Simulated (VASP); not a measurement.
# Ti2AlC (P6_3/mmc) in VASP: further runs

Runs on Ti2AlC. Level: PBEsol. Tasks: single point.

Program: VASP 6.6.1. These are calculated values, not measurements. Logs are shortened: lines on timing, memory, paths and dates and some standing lists are left out, and cuts for length are marked.

## 1. The structure

The structure is hexagonal, space group P6_3/mmc (No. 194). The conventional cell has a = 2.930 Å, b = 2.930 Å, c = 13.115 Å, α = 90.00°, β = 90.00°, γ = 120.00°. Ti (site symmetry 3m) has 3 C at 2.02 Å as nearest neighbours. Around Al (site symmetry -6m2) lie 6 Ti at 2.76 Å and 6 Al at 2.93 Å. C (site symmetry -3m) is surrounded by 6 Ti at 2.02 Å.

The cell comes from a database or a generator and needn't be the stable form of this composition.

## 2. Single point, PBEsol

The input, INCAR:

```
SYSTEM = Ti2AlC
PREC = Accurate
ENCUT = 520
EDIFF = 1E-7
ISMEAR = 1
SIGMA = 0.15
LREAL = .False.
LASPH = .True.
NELM = 60
ALGO = Normal
ISIF = 2
LWAVE = .False.
LCHARG = .False.
GGA = PS
NBANDS = 41
```

The input, KPOINTS:

```
regular mesh
0
Gamma
  10 10 2
  0 0 0
```

The input, POSCAR:

```
Ti2AlC
1.0
    2.9299037760      0.0000000000      0.0000000000
   -1.4649518880      2.5373710931      0.0000000000
    0.0000000000      0.0000000000     13.1150554491
Ti Al C
4 2 2
Direct
    0.3333333333      0.6666666667      0.0840131100
    0.6666666667      0.3333333333      0.5840131100
    0.6666666667      0.3333333333      0.9159868900
    0.3333333333      0.6666666667      0.4159868900
    0.3333333333      0.6666666667      0.7500000000
    0.6666666667      0.3333333333      0.2500000000
    0.0000000000      0.0000000000      0.0000000000
    0.0000000000      0.0000000000      0.5000000000
```

Potentials or basis: VASP PAW PBE potentials, release 64 (Ti_sv, Al, C).

Command:

```
$ cat potpaw_PBE.64/Ti_sv/POTCAR potpaw_PBE.64/Al/POTCAR potpaw_PBE.64/C/POTCAR > POTCAR
$ mpirun -np 1 vasp_std > vasp.out
```

OUTCAR:

```text
SYSTEM = Ti2AlC
   PREC = Accurate
   ENCUT = 520
   EDIFF = 1E-7
   ISMEAR = 1
   LREAL = .False.
   LASPH = .True.
   NELM = 60
   ISIF = 2
   GGA = PS

 ion  position               nearest neighbor table
   1  0.333  0.667  0.084-   7 2.02   7 2.02   7 2.02   6 2.76   6 2.76   6 2.76   3 2.78   3 2.78
                             3 2.78
   2  0.667  0.333  0.584-   8 2.02   8 2.02   8 2.02   5 2.76   5 2.76   5 2.76   4 2.78   4 2.78
                             4 2.78
   3  0.667  0.333  0.916-   7 2.02   7 2.02   7 2.02   5 2.76   5 2.76   5 2.76   1 2.78   1 2.78
                             1 2.78
   4  0.333  0.667  0.416-   8 2.02   8 2.02   8 2.02   6 2.76   6 2.76   6 2.76   2 2.78   2 2.78
                             2 2.78
   5  0.333  0.667  0.750-   2 2.76   3 2.76   2 2.76   3 2.76   2 2.76   3 2.76
   6  0.667  0.333  0.250-   1 2.76   4 2.76   1 2.76   4 2.76   1 2.76   4 2.76
   7  0.000  0.000  0.000-   1 2.02   3 2.02   3 2.02   1 2.02   3 2.02   1 2.02
   8  0.000  0.000  0.500-   4 2.02   2 2.02   4 2.02   2 2.02   2 2.02   4 2.02

  LATTYP: Found a hexagonal cell.
 ALAT       =     2.9299037760
 C/A-ratio  =     4.4762751448

  Lattice vectors:

 A1 = (   2.9299037760,   0.0000000000,   0.0000000000)
 A2 = (  -1.4649518880,   2.5373710931,   0.0000000000)
 A3 = (   0.0000000000,   0.0000000000,  13.1150554491)

Analysis of symmetry for initial positions (statically):
=====================================================================
 Subroutine PRICEL returns:
 Original cell was already a primitive cell.

 Routine SETGRP: Setting up the symmetry group for a
 hexagonal supercell.

 Subroutine GETGRP returns: Found 24 space group operations
 (whereof 12 operations were pure point group operations)
 out of a pool of 24 trial point group operations.

The static configuration has the point symmetry D_3d.
 The point group associated with its full space group is D_6h.

Analysis of symmetry for dynamics (positions and initial velocities):
=====================================================================
 Subroutine PRICEL returns:
 Original cell was already a primitive cell.

 Routine SETGRP: Setting up the symmetry group for a
 hexagonal supercell.

 Subroutine GETGRP returns: Found 24 space group operations
 (whereof 12 operations were pure point group operations)
 out of a pool of 24 trial point group operations.

The dynamic configuration has the point symmetry D_3d.
 The point group associated with its full space group is D_6h.

 Subroutine INISYM returns: Found 24 space group operations
 (whereof 12 operations are pure point group operations),
 and found     1 'primitive' translations

----------------------------------------------------------------------------------------

                                     Primitive cell

  volume of cell :      97.5006

  direct lattice vectors                    reciprocal lattice vectors
     2.929903776  0.000000000  0.000000000     0.341308137  0.197054345  0.000000000
    -1.464951888  2.537371093  0.000000000     0.000000000  0.394108691  0.000000000
     0.000000000  0.000000000 13.115055449     0.000000000  0.000000000  0.076248248

  length of vectors
     2.929903776  2.929903769 13.115055449     0.394108690  0.394108691  0.076248248

  position of ions in fractional coordinates (direct lattice)
     0.333333333  0.666666667  0.084013110
     0.666666667  0.333333333  0.584013110
     0.666666667  0.333333333  0.915986890
     0.333333333  0.666666667  0.415986890
     0.333333333  0.666666667  0.750000000
     0.666666667  0.333333333  0.250000000
     0.000000000  0.000000000  0.000000000
     0.000000000  0.000000000  0.500000000

  ion indices of the primitive-cell ions
   primitive index   ion index
                 1           1
                 2           2
                 3           3
                 4           4
                 5           5
                 6           6
                 7           7
                 8           8

----------------------------------------------------------------------------------------

 KPOINTS: regular mesh

Automatic generation of k-mesh.
 Grid dimensions read from file:
 generate k-points for:   10   10    2

 Generating k-lattice:

  Cartesian coordinates                     Fractional coordinates (reciprocal lattice)
     0.034130814  0.019705435  0.000000000     0.100000000  0.000000000  0.000000000
     0.000000000  0.039410869  0.000000000     0.000000000  0.100000000  0.000000000
     0.000000000  0.000000000  0.038124124     0.000000000  0.000000000  0.500000000

  Length of vectors
     0.039410869  0.039410869  0.038124124

  Shift w.r.t. Gamma in fractional coordinates (k-lattice)
     0.000000000  0.000000000  0.000000000

 Subroutine IBZKPT returns following result:
 ===========================================

 Found     28 irreducible k-points:

 Following reciprocal coordinates:
            Coordinates               Weight
  0.000000  0.000000  0.000000      1.000000
  0.100000  0.000000  0.000000      6.000000
  0.200000  0.000000  0.000000      6.000000
  0.300000 -0.000000  0.000000      6.000000
  0.400000  0.000000  0.000000      6.000000
  0.500000  0.000000  0.000000      3.000000
[... 16 lines left out ...]
  0.300000  0.100000  0.500000     12.000000
  0.400000  0.100000  0.500000     12.000000
 [... further k-points ...]
   k-points           NKPTS =     28   k-points in BZ     NKDIM =     28   number of bands    NBANDS=     41
   number of dos      NEDOS =    301   number of ions     NIONS =      8
   total plane-waves  NPLWV =  56448
   dimension x,y,z NGX =    24 NGY =   24 NGZ =   98
   dimension x,y,z NGXF=    48 NGYF=   48 NGZF=  196
   ions per type =               4   2   2
   NGX,Y,Z   is equivalent  to a cutoff of  13.62, 13.62, 12.42 a.u.
   NGXF,Y,Z  is equivalent  to a cutoff of  27.24, 27.24, 24.84 a.u.
 SYSTEM =  Ti2AlC
   PREC   = accura    normal or accurate (medium, high low for compatibility)
   ISTART =      0    job   : 0-new  1-cont  2-samecut
   ICHARG =      2    charge: 1-file 2-atom 10-const
   ISPIN  =      1    spin polarized calculation?
   LNONCOLLINEAR =      F non collinear calculations
   LSORBIT =      F    spin-orbit coupling
   LASPH  =      T    aspherical Exc in radial PAW
   ENCUT  =  520.0 eV  38.22 Ry    6.18 a.u.   5.45  5.45 24.39*2*pi/ulx,y,z
   NELM   =     60;   NELMIN=  2; NELMDL= -5     # of ELM steps
   EDIFF  = 0.1E-06   stopping-criterion for ELM
   LREAL  =      F    real-space projection
   EDIFFG = 0.1E-05   stopping-criterion for IOM
   NSW    =      0    number of steps for IOM
   IBRION =     -1    ionic relax: 0-MD 1-quasi-New 2-CG
   NFREE  =      0    steps in history (QN), initial steepest desc. (CG)
   ISIF   =      2    stress and relaxation
   ISYM   =      2    0-nonsym 1-usesym 2-fastsym
   POTIM  = 0.5000    time-step for ionic-motion
   TEBEG  =    0.0;   TEEND  =   0.0 temperature during run
   PSTRESS=    0.0 pullay stress
   NELECT =      62.0000    total number of electrons
   NUPDOWN=      -1.0000    fix difference up-down
   EMIN   =  10.00;   EMAX   =-10.00  energy-range for DOS
   EFERMI =   0.00;   METHOD = LEGACY
   ISMEAR =     1;   SIGMA  =   0.15  broadening in eV -4-tet -1-fermi 0-gaus
   EFERMI_NEDOS =   21; number of points for ismear=-14 and -15
   IALGO  =     38    algorithm
   IMIX   =      4    mixing-type and parameters
     AMIX     =   0.40;   BMIX     =  1.00
     AMIX_MAG =   1.60;   BMIX_MAG =  1.00
  volume/ion in A,a.u.               =      12.19        82.25
  Fermi-wavevector in a.u.,A,eV,Ry     =   1.407785  2.660327 26.964811  1.981858
  Thomas-Fermi vector in A             =   2.530009
   LORBIT       =      0    0 simple, 1 ext, 2 COOP (PROOUT), +10 PAW based schemes
   GGA     = PS    functional components
   LHFCALC =     F    Hartree Fock is set to
   AEXX    =    0.0000 exact exchange contribution
   IVDW    =     0    specifies the selected vdW correction
   LEPSILON=     F    determine dielectric tensor
   LRPA    =     F    only Hartree local field effects (RPA)
 non-spin polarized calculation
 Methfessel and Paxton  Order N= 1 SIGMA  =   0.15
  energy-cutoff  :      520.00
  volume of cell :       97.50
 maximum number of plane-waves:      2688
 NGX is ok and might be reduce to    24
   NGX = 11   NGY = 11   NGZ = 49

 number of electron      61.9999991 magnetization

 Free energy of the ion-electron system (eV)
  ---------------------------------------------------
  ext. energy  EPLUGINS =         0.00000000
  ---------------------------------------------------
  free energy    TOTEN  =       -66.13875538 eV

  energy without entropy =      -66.13863990  energy(sigma->0) =      -66.13871688

 E-fermi :   9.2968     XC(G=0): -12.1149

 val. band max:        9.2489869891   @ k =   0.3000  -0.0000   0.5000
 cond. band min:       9.3428137663   @ k =   0.2000   0.2000   0.0000
 fundamental gap:      0.0938267772
 Fermi energy:         9.2968257249

 k-point     1 :       0.0000    0.0000    0.0000
  band No.  band energies     occupation
      1     -46.6558      2.00000
      2     -46.6556      2.00000
      3     -46.5327      2.00000
      4     -46.5325      2.00000
      5     -23.4397      2.00000
      6     -23.4348      2.00000
[... 33 lines left out ...]
     40      12.4159      0.00000
     41      12.4865      0.00000

 k-point     2 :       0.1000    0.0000    0.0000
  band No.  band energies     occupation
      1     -46.6450      2.00000
      2     -46.6449      2.00000
      3     -46.5272      2.00000
      4     -46.5270      2.00000
      5     -23.4240      2.00000
      6     -23.4194      2.00000
[... 957 lines left out ...]
     40      12.6554      0.00000
     41      13.2301      0.00000

 k-point    24 :       0.4000    0.1000    0.5000
  band No.  band energies     occupation
      1     -46.5290      2.00000
      2     -46.5290      2.00000
      3     -46.4881      2.00000
      4     -46.4881      2.00000
      5     -23.3843      2.00000
      6     -23.3843      2.00000
[... 33 lines left out ...]
     40      13.0962      0.00000
     41      13.4117      0.00000

 [... further k-points ...]

------------------------ aborting loop because EDIFF is reached ----------------------------------------

  FORCE on cell =-STRESS in cart. coord.  units (eV):
  Direction    XX          YY          ZZ          XY          YZ          ZX
  --------------------------------------------------------------------------------------
  -------------------------------------------------------------------------------------
  Total       13.6690153     13.6690153     14.6814335      0.0000000     -0.0000000      0.0000000
  in kB      224.6158180    224.6158166    241.2523587      0.0000000     -0.0000000      0.0000000
  external PRESSURE =     230.1613311 kB  Pullay stress =       0.0000000 kB

 VOLUME and BASIS-vectors are now :
 -----------------------------------------------------------------------------
  energy-cutoff  :      520.00
  volume of cell :       97.50
      direct lattice vectors                 reciprocal lattice vectors
     2.929903776  0.000000000  0.000000000     0.341308137  0.197054345  0.000000000
    -1.464951888  2.537371093  0.000000000     0.000000000  0.394108691  0.000000000
     0.000000000  0.000000000 13.115055449     0.000000000  0.000000000  0.076248248

 POSITION                                       TOTAL-FORCE (eV/Angst)
 -----------------------------------------------------------------------------------
     -0.00000      1.69158      1.10184         0.000000      0.000000      1.063366
      1.46495      0.84579      7.65936         0.000000     -0.000000      1.063366
      1.46495      0.84579     12.01322         0.000000      0.000000     -1.063366
     -0.00000      1.69158      5.45569        -0.000000      0.000000     -1.063366
     -0.00000      1.69158      9.83629        -0.000000     -0.000000     -0.000000
      1.46495      0.84579      3.27876         0.000000      0.000000     -0.000000
      0.00000      0.00000      0.00000        -0.000000      0.000000     -0.000000
      0.00000      0.00000      6.55753        -0.000000      0.000000     -0.000000
 -----------------------------------------------------------------------------------
    total drift:                               -0.000000      0.000000     -0.000000

  FREE ENERGIE OF THE ION-ELECTRON SYSTEM (eV)
  ---------------------------------------------------
  free  energy   TOTEN  =       -66.1387553764 eV

  energy  without entropy=      -66.1386398980  energy(sigma->0) =      -66.13871688
```

Run time: 70 s. Hardware: 1 thread of Intel Xeon 6975P-C (Granite Rapids), shared host; peak memory 0.27 GiB.

Results:

* Free energy: -66.1388 eV
* Pressure: 23.0 GPa
* Largest force: 1.063 eV/Å
* Band gap on the k mesh: none (metal or under the smearing width)

Forces on the atoms (eV/Å):
```
Ti   0.000  0.000  1.063
Ti   0.000  0.000  1.063
Ti   0.000  0.000 -1.063
Ti   0.000  0.000 -1.063
Al   0.000  0.000  0.000
Al   0.000  0.000  0.000
C    0.000  0.000  0.000
C    0.000  0.000  0.000
```

Levels at points of the mesh, in eV from the Fermi level:
| k point | band 28 | band 29 | band 30 | band 31 | band 32 | band 33 | band 34 | band 35 | band 36 | band 37 |
| --- | --- | --- | --- | --- | --- | --- | --- | --- | --- | --- |
| (0.00, 0.00, 0.00) | -1.39 | 0.43 | 0.77 | 1.03 | 1.03 | 1.05 | 1.05 | 2.14 | 2.14 | 2.19 |
| (0.50, 0.00, 0.00) | -2.28 | -1.55 | -1.50 | -0.70 | -0.67 | 1.91 | 2.49 | 2.60 | 2.88 | 3.37 |
| (0.00, 0.00, 0.50) | -1.78 | 0.62 | 0.62 | 1.04 | 1.04 | 1.04 | 1.04 | 2.16 | 2.16 | 2.16 |
| (0.50, 0.00, 0.50) | -2.56 | -1.51 | -1.51 | -0.69 | -0.69 | 2.21 | 2.21 | 2.72 | 2.72 | 3.48 |

Caveat: so large a pressure means that the cell lies far from this level's equilibrium, or that cutoff or potentials fall short; the potentials were made for another functional, which shifts forces and pressure.

## 3. Single point, PBEsol

This run uses another cell than the first one, of 12.74 Å³/atom, 1.045 times its volume.

The input, INCAR:

```
SYSTEM = Ti2AlC
ALGO = Normal
EDIFF = 1E-6
ENCUT = 520
GGA = PS
ISIF = 2
ISMEAR = 1
LASPH = .True.
LCHARG = .False.
LREAL = .False.
LWAVE = .False.
NBANDS = 41
NELM = 100
PREC = Accurate
SIGMA = 0.15
```

The input, KPOINTS:

```
k-points
0
Gamma
  10 10 2
  0 0 0
```

POSCAR, as its differences from that of step 2:

```diff
@@ -2,5 +2,5 @@
 1.0
-    2.9299037760      0.0000000000      0.0000000000
-   -1.4649518880      2.5373710931      0.0000000000
-    0.0000000000      0.0000000000     13.1150554491
+    2.9736401311      0.0000000000      0.0000000000
+   -1.4868200656      2.5752478876      0.0000000000
+    0.0000000000      0.0000000000     13.3108314086
 Ti Al C
```

Potentials or basis: VASP PAW PBE potentials, release 64 (Ti_sv, Al, C).

Command:

```
$ cat potpaw_PBE.64/Ti_sv/POTCAR potpaw_PBE.64/Al/POTCAR potpaw_PBE.64/C/POTCAR > POTCAR
$ mpirun -np 1 vasp_std > vasp.out
```

It took 55 s on 1 thread of Intel Xeon 6975P-C (Granite Rapids), shared host; peak memory 0.27 GiB.

The run converged. Its results:

| Property | Result |
| --- | --- |
| Free energy | -66.6259 eV |
| Pressure | 12.4 GPa |
| Largest force | 0.523 eV/Å |
| Band gap on the k mesh | none (metal or under the smearing width) |

Forces in eV/Å, atoms in the order of the input:
```
Ti   0.000  0.000  0.523
Ti   0.000  0.000  0.523
Ti   0.000  0.000 -0.523
Ti   0.000  0.000 -0.523
Al   0.000  0.000  0.000
Al   0.000  0.000  0.000
C    0.000  0.000  0.000
C    0.000  0.000  0.000
```

Stress tensor (GPa, compression positive):
```
12.06  0.00  0.00
 0.00 12.06  0.00
 0.00  0.00 13.14
```

Levels at points of the mesh, in eV from the Fermi level:
```csv
k point,band 30,band 31,band 32,band 33,band 34,band 35
"(0.00, 0.00, 0.00)",0.73,0.98,0.98,1.00,1.00,2.02
"(0.50, 0.00, 0.00)",-1.42,-0.72,-0.70,1.81,2.35,2.45
"(0.00, 0.00, 0.50)",0.59,0.99,0.99,0.99,0.99,2.04
"(0.50, 0.00, 0.50)",-1.43,-0.71,-0.71,2.09,2.09,2.57
```

Caveat: the PAW data sets were made with another functional, which shifts forces and pressure a little.
